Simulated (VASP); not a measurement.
# ScFeGe (P-62m) in VASP: single point with PBEsol

Aim: the single point of ScFeGe with PBEsol.

Program: VASP 6.6.1. These are calculated values, not measurements. Logs are shortened: lines on timing, memory, paths and dates and some standing lists are left out, and cuts for length are marked.

## 1. The cell of the first run

The structure is hexagonal, space group P-62m (No. 189). The conventional cell has a = 6.372 Å, b = 6.372 Å, c = 3.890 Å, α = 90.00°, β = 90.00°, γ = 120.00°. Sc (site symmetry m2m) has 6 Ge at 2.70 to 3.68 Å and 6 Fe at 2.96 to 3.04 Å and 4 Sc at 3.30 Å within 3.7 Å. Fe (site symmetry m2m) has 4 Ge at 2.42 to 2.53 Å and 2 Fe at 2.50 Å and 6 Sc at 2.96 to 3.04 Å within 3.2 Å. Ge (site symmetry -62m) has 6 Fe at 2.42 Å and 3 Sc at 2.70 Å within 3.2 Å. Ge (site symmetry -6) has 3 Fe at 2.53 Å and 6 Sc at 2.72 Å within 3.3 Å.

## 2. Single point, PBEsol, collinear spin, ferromagnetic start

The input, INCAR:

```
PREC = Accurate
ENCUT = 600
EDIFF = 1E-6
ISMEAR = -1
SIGMA = 0.05
LREAL = False
LASPH = True
NELM = 200
ALGO = Normal
ISIF = 2
LWAVE = False
LCHARG = True
ISPIN = 2
MAGMOM = 0 0 0 2.5 2.5 2.5 0 0 0
LORBIT = 11
LMAXMIX = 4
GGA = PS
LVHAR = True
NBANDS = 64
GGA_COMPAT = False
KPAR = 4
```

The input, KPOINTS:

```
regular mesh
0
Gamma
  6 6 8
```

The input, POSCAR:

```
ScFeGe
1.0
    6.3717495781      0.0000000000      0.0000000000
   -3.1858747890      5.5180970011      0.0000000000
    0.0000000000      0.0000000000      3.8901531525
Sc Fe Ge
3 3 3
Direct
    0.5767832969      0.0000000000      0.5000000000
    0.4232167031      0.4232167031      0.5000000000
    0.0000000000      0.5767832969      0.5000000000
    0.2267405594      0.0000000000      0.0000000000
    0.7732594406      0.7732594406      0.0000000000
    0.0000000000      0.2267405594      0.0000000000
    0.0000000000      0.0000000000      0.5000000000
    0.3333333333      0.6666666667      0.0000000000
    0.6666666667      0.3333333333      0.0000000000
```

Potentials or basis: VASP PAW PBE potentials, release 64 (Sc_sv, Fe, Ge_d).

Command:

```bash
cat potpaw_PBE.64/Sc_sv/POTCAR potpaw_PBE.64/Fe/POTCAR potpaw_PBE.64/Ge_d/POTCAR > POTCAR
mpirun -np 4 vasp_std > vasp.out
```

OUTCAR:

```text
PREC = Accurate
   ENCUT = 600
   EDIFF = 1E-6
   ISMEAR = -1
   LREAL = False
   LASPH = True
   NELM = 200
   ISIF = 2
   ISPIN = 2
   LORBIT = 11
   GGA = PS

 ion  position               nearest neighbor table
   1  0.577  0.000  0.500-   7 2.70   9 2.72   9 2.72   8 2.72   8 2.72   4 2.96   4 2.96   5 3.04
                             5 3.04   6 3.04   6 3.04   2 3.30   3 3.30   2 3.30   3 3.30
   2  0.423  0.423  0.500-   7 2.70   8 2.72   8 2.72   9 2.72   9 2.72   5 2.96   5 2.96   4 3.04
                             4 3.04   6 3.04   6 3.04   1 3.30   1 3.30   3 3.30   3 3.30
   3  0.000  0.577  0.500-   7 2.70   8 2.72   8 2.72   9 2.72   9 2.72   6 2.96   6 2.96   4 3.04
                             4 3.04   5 3.04   5 3.04   1 3.30   1 3.30   2 3.30   2 3.30
   4  0.227  0.000  0.000-   7 2.42   7 2.42   6 2.50   5 2.50   8 2.53   9 2.53   1 2.96   1 2.96
                             2 3.04   2 3.04   3 3.04   3 3.04
   5  0.773  0.773  0.000-   7 2.42   7 2.42   6 2.50   4 2.50   9 2.53   8 2.53   2 2.96   2 2.96
                             1 3.04   1 3.04   3 3.04   3 3.04
   6  0.000  0.227  0.000-   7 2.42   7 2.42   5 2.50   4 2.50   9 2.53   8 2.53   3 2.96   3 2.96
                             1 3.04   1 3.04   2 3.04   2 3.04
   7  0.000  0.000  0.500-   6 2.42   6 2.42   5 2.42   5 2.42   4 2.42   4 2.42   3 2.70   2 2.70
                             1 2.70
   8  0.333  0.667  0.000-   4 2.53   6 2.53   5 2.53   3 2.72   3 2.72   1 2.72   1 2.72   2 2.72
                             2 2.72
   9  0.667  0.333  0.000-   6 2.53   4 2.53   5 2.53   1 2.72   1 2.72   3 2.72   3 2.72   2 2.72
                             2 2.72

  LATTYP: Found a hexagonal cell.
 ALAT       =     6.3717495781
 C/A-ratio  =     0.6105313941

  Lattice vectors:

 A1 = (   6.3717495781,   0.0000000000,   0.0000000000)
 A2 = (  -3.1858747890,   5.5180970011,   0.0000000000)
 A3 = (   0.0000000000,   0.0000000000,   3.8901531525)

Analysis of symmetry for initial positions (statically):
=====================================================================
 Subroutine PRICEL returns:
 Original cell was already a primitive cell.

 Routine SETGRP: Setting up the symmetry group for a
 hexagonal supercell.

 Subroutine GETGRP returns: Found 12 space group operations
 (whereof 12 operations were pure point group operations)
 out of a pool of 24 trial point group operations.

The static configuration has the point symmetry D_3h.

Analysis of symmetry for dynamics (positions and initial velocities):
=====================================================================
 Subroutine PRICEL returns:
 Original cell was already a primitive cell.

 Routine SETGRP: Setting up the symmetry group for a
 hexagonal supercell.

 Subroutine GETGRP returns: Found 12 space group operations
 (whereof 12 operations were pure point group operations)
 out of a pool of 24 trial point group operations.

The dynamic configuration has the point symmetry D_3h.

Analysis of structural, dynamic, and magnetic symmetry:
=====================================================================
 Subroutine PRICEL returns:
 Original cell was already a primitive cell.

 Routine SETGRP: Setting up the symmetry group for a
 hexagonal supercell.

 Subroutine GETGRP returns: Found 12 space group operations
 (whereof 12 operations were pure point group operations)
 out of a pool of 24 trial point group operations.

The overall configuration has the point symmetry D_3h.

 Subroutine INISYM returns: Found 12 space group operations
 (whereof 12 operations are pure point group operations),
 and found     1 'primitive' translations

----------------------------------------------------------------------------------------

                                     Primitive cell

  volume of cell :     136.7775

  direct lattice vectors                    reciprocal lattice vectors
     6.371749578  0.000000000  0.000000000     0.156942766  0.090610948  0.000000000
[... 85 lines left out ...]
   dimension x,y,z NGX =    54 NGY =   54 NGZ =   32
   dimension x,y,z NGXF=   108 NGYF=  108 NGZF=   64
   ions per type =               3   3   3
   NGX,Y,Z   is equivalent  to a cutoff of  14.09, 14.09, 13.68 a.u.
   NGXF,Y,Z  is equivalent  to a cutoff of  28.18, 28.18, 27.35 a.u.
 SYSTEM =  unknown system
   PREC   = accura    normal or accurate (medium, high low for compatibility)
   ISTART =      0    job   : 0-new  1-cont  2-samecut
   ICHARG =      2    charge: 1-file 2-atom 10-const
   ISPIN  =      2    spin polarized calculation?
   LNONCOLLINEAR =      F non collinear calculations
   LSORBIT =      F    spin-orbit coupling
   LASPH  =      T    aspherical Exc in radial PAW
   ENCUT  =  600.0 eV  44.10 Ry    6.64 a.u.  12.73 12.73  7.77*2*pi/ulx,y,z
   NELM   =    200;   NELMIN=  2; NELMDL= -5     # of ELM steps
   EDIFF  = 0.1E-05   stopping-criterion for ELM
   LREAL  =      F    real-space projection
   EDIFFG = 0.1E-04   stopping-criterion for IOM
   NSW    =      0    number of steps for IOM
   IBRION =     -1    ionic relax: 0-MD 1-quasi-New 2-CG
   NFREE  =      0    steps in history (QN), initial steepest desc. (CG)
   ISIF   =      2    stress and relaxation
   ISYM   =      2    0-nonsym 1-usesym 2-fastsym
   POTIM  = 0.5000    time-step for ionic-motion
   TEBEG  =    0.0;   TEEND  =   0.0 temperature during run
   PSTRESS=    0.0 pullay stress
   NELECT =      99.0000    total number of electrons
   NUPDOWN=      -1.0000    fix difference up-down
   EMIN   =  10.00;   EMAX   =-10.00  energy-range for DOS
   EFERMI =   0.00;   METHOD = LEGACY
   ISMEAR =    -1;   SIGMA  =   0.05  broadening in eV -4-tet -1-fermi 0-gaus
   EFERMI_NEDOS =   21; number of points for ismear=-14 and -15
   IALGO  =     38    algorithm
   IMIX   =      4    mixing-type and parameters
     AMIX     =   0.40;   BMIX     =  1.00
     AMIX_MAG =   1.60;   BMIX_MAG =  1.00
  volume/ion in A,a.u.               =      15.20       102.56
  Fermi-wavevector in a.u.,A,eV,Ry     =   1.469879  2.777669 29.395999  2.160545
  Thomas-Fermi vector in A             =   2.585203
   LORBIT       =     11    0 simple, 1 ext, 2 COOP (PROOUT), +10 PAW based schemes
   GGA     = PS    functional components
   LHFCALC =     F    Hartree Fock is set to
   AEXX    =    0.0000 exact exchange contribution
   IVDW    =     0    specifies the selected vdW correction
   LEPSILON=     F    determine dielectric tensor
   LRPA    =     F    only Hartree local field effects (RPA)
 spin polarized calculation
  energy-cutoff  :      600.00
  volume of cell :      136.78
 maximum number of plane-waves:      4590
 NGX is ok and might be reduce to    54
   NGX = 25   NGY = 25   NGZ = 15

 number of electron      99.0000036 magnetization       4.2858925

 Free energy of the ion-electron system (eV)
  ---------------------------------------------------
  ext. energy  EPLUGINS =         0.00000000
  ---------------------------------------------------
  free energy    TOTEN  =       -66.91338055 eV

  energy without entropy =      -66.83219416  energy(sigma->0) =      -66.87278735

 E-fermi :   6.2697     XC(G=0): -12.1137

 val. band max:        6.2671942368   @ k =   0.3333   0.0000   0.3750
 cond. band min:       6.2736885215   @ k =   0.5000   0.0000   0.2500
 fundamental gap:      0.0064942847
 Fermi energy:         6.2697100019

 spin component 1

 k-point     1 :       0.0000    0.0000    0.0000
  band No.  band energies     occupation
      1     -42.4767      1.00000
      2     -42.4470      1.00000
      3     -42.4470      1.00000
      4     -21.4215      1.00000
      5     -21.2902      1.00000
      6     -21.2902      1.00000
[... 1525 lines left out ...]
     60       8.8737      0.00000
     61       9.1684      0.00000

 [... further k-points ...]

 spin component 2

 k-point     1 :       0.0000    0.0000    0.0000
  band No.  band energies     occupation
      1     -42.5472      1.00000
      2     -42.5175      1.00000
      3     -42.5175      1.00000
      4     -21.4650      1.00000
      5     -21.3799      1.00000
      6     -21.3799      1.00000
[... 1525 lines left out ...]
     60       9.0220      0.00000
     61       9.2537      0.00000

 [... further k-points ...]

 [bands above 61 left out]

------------------------ aborting loop because EDIFF is reached ----------------------------------------

  FORCE on cell =-STRESS in cart. coord.  units (eV):
  Direction    XX          YY          ZZ          XY          YZ          ZX
  --------------------------------------------------------------------------------------
  -------------------------------------------------------------------------------------
  Total        0.3388088      0.3388088      0.2681530      0.0000000     -0.0000000      0.0000000
  in kB        3.9687206      3.9687206      3.1410768      0.0000000     -0.0000000      0.0000000
  external PRESSURE =       3.6928394 kB  Pullay stress =       0.0000000 kB

 VOLUME and BASIS-vectors are now :
 -----------------------------------------------------------------------------
  energy-cutoff  :      600.00
  volume of cell :      136.78
      direct lattice vectors                 reciprocal lattice vectors
     6.371749578  0.000000000  0.000000000     0.156942766  0.090610948  0.000000000
    -3.185874789  5.518097001  0.000000000     0.000000000  0.181221896  0.000000000
     0.000000000  0.000000000  3.890153152     0.000000000  0.000000000  0.257059288

 POSITION                                       TOTAL-FORCE (eV/Angst)
 -----------------------------------------------------------------------------------
      3.67512      0.00000      1.94508        -0.009703      0.000000      0.000000
      1.34832      2.33535      1.94508         0.004852      0.008403     -0.000000
     -1.83756      3.18275      1.94508         0.004852     -0.008403     -0.000000
      1.44473      0.00000      0.00000         0.016392     -0.000000      0.000000
      2.46351      4.26692      0.00000        -0.008196     -0.014196      0.000000
     -0.72237      1.25118      0.00000        -0.008196      0.014196     -0.000000
      0.00000      0.00000      1.94508        -0.000000      0.000000     -0.000000
     -0.00000      3.67873      0.00000        -0.000000     -0.000000     -0.000000
      3.18587      1.83937      0.00000        -0.000000      0.000000     -0.000000
 -----------------------------------------------------------------------------------
    total drift:                                0.000001      0.000002     -0.000001

  FREE ENERGIE OF THE ION-ELECTRON SYSTEM (eV)
  ---------------------------------------------------
  free  energy   TOTEN  =       -66.9133805480 eV

  energy  without entropy=      -66.8321941556  energy(sigma->0) =      -66.87278735

 total charge

# of ion       s       p       d       tot
------------------------------------------
    1        2.210   6.189   1.137   9.536
    2        2.210   6.189   1.137   9.536
    3        2.210   6.189   1.137   9.536
    4        0.433   0.509   6.302   7.244
    5        0.433   0.509   6.302   7.244
    6        0.433   0.509   6.302   7.244
    7        1.115   1.411  10.094  12.620
    8        1.121   1.425  10.028  12.575
    9        1.121   1.425  10.028  12.575
--------------------------------------------------
tot         11.285  24.357  52.467  88.109

 magnetization (x)

# of ion       s       p       d       tot
------------------------------------------
    1       -0.007  -0.009  -0.083  -0.099
    2       -0.007  -0.009  -0.083  -0.099
    3       -0.007  -0.009  -0.083  -0.099
    4        0.009   0.011   1.559   1.579
    5        0.009   0.011   1.559   1.579
    6        0.009   0.011   1.559   1.579
    7       -0.003  -0.041   0.004  -0.041
    8       -0.002  -0.015  -0.001  -0.019
    9       -0.002  -0.015  -0.001  -0.019
--------------------------------------------------
tot          0.001  -0.066   4.429   4.363
```

Run time: 5.1 min. Hardware: 4 MPI ranks of Intel Xeon Platinum 8259CL at 2.50GHz (Skylake/Cascade Lake), shared host; peak memory 0.74 GiB.

Results:

```yaml
Free_energy: -66.9134 eV
Pressure: 0.4 GPa
Largest_force: 0.016 eV/Å
Net_moment: 4.29 μB per cell
Site_moments: Sc -0.10; Fe +1.58; Ge -0.04, -0.02 (each value once) μB
Valence_electrons_inside_the_program's_atomic_spheres: Sc 9.54; Fe 7.24; Ge 12.62, 12.57 (each value once)
```

Forces on the atoms (eV/Å):
```
Sc  -0.010  0.000  0.000
Sc   0.005  0.008  0.000
Sc   0.005 -0.008  0.000
Fe   0.016  0.000  0.000
Fe  -0.008 -0.014  0.000
Fe  -0.008  0.014  0.000
Ge   0.000  0.000  0.000
Ge   0.000  0.000  0.000
Ge   0.000  0.000  0.000
```

Stress tensor (GPa, compression positive):
```
0.40 0.00 0.00
0.00 0.40 0.00
0.00 0.00 0.31
```

Levels at points of the mesh, in eV from the Fermi level:
Spin up:
```csv
k point,band 48,band 49,band 50,band 51,band 52,band 53,band 54,band 55
"(0.00, 0.00, 0.00)",-1.01,-0.40,-0.23,-0.16,0.15,0.93,0.93,1.55
"(0.50, 0.00, 0.00)",-0.79,-0.66,-0.24,0.02,0.35,0.57,0.75,0.81
"(0.00, 0.00, 0.50)",-1.28,-1.22,-1.22,-0.72,-0.47,-0.47,-0.12,1.79
"(0.50, 0.00, 0.50)",-1.35,-1.30,-1.03,-0.91,-0.84,-0.80,0.57,1.78
```
Spin down:
```
           k point  band 44  band 45  band 46  band 47  band 48  band 49  band 50  band 51
(0.00, 0.00, 0.00)    -0.89    -0.32    -0.27    -0.27     0.06     0.06     0.64     0.94
(0.50, 0.00, 0.00)    -0.52    -0.34    -0.15    -0.04     0.08     0.15     0.28     0.80
(0.00, 0.00, 0.50)    -1.26    -0.44    -0.33    -0.15    -0.15     0.05     0.05     0.43
(0.50, 0.00, 0.50)    -0.84    -0.82    -0.47    -0.35    -0.13     0.04     0.17     0.18
```

Caveat: the PAW data sets were made with another functional, which shifts forces and pressure a little.
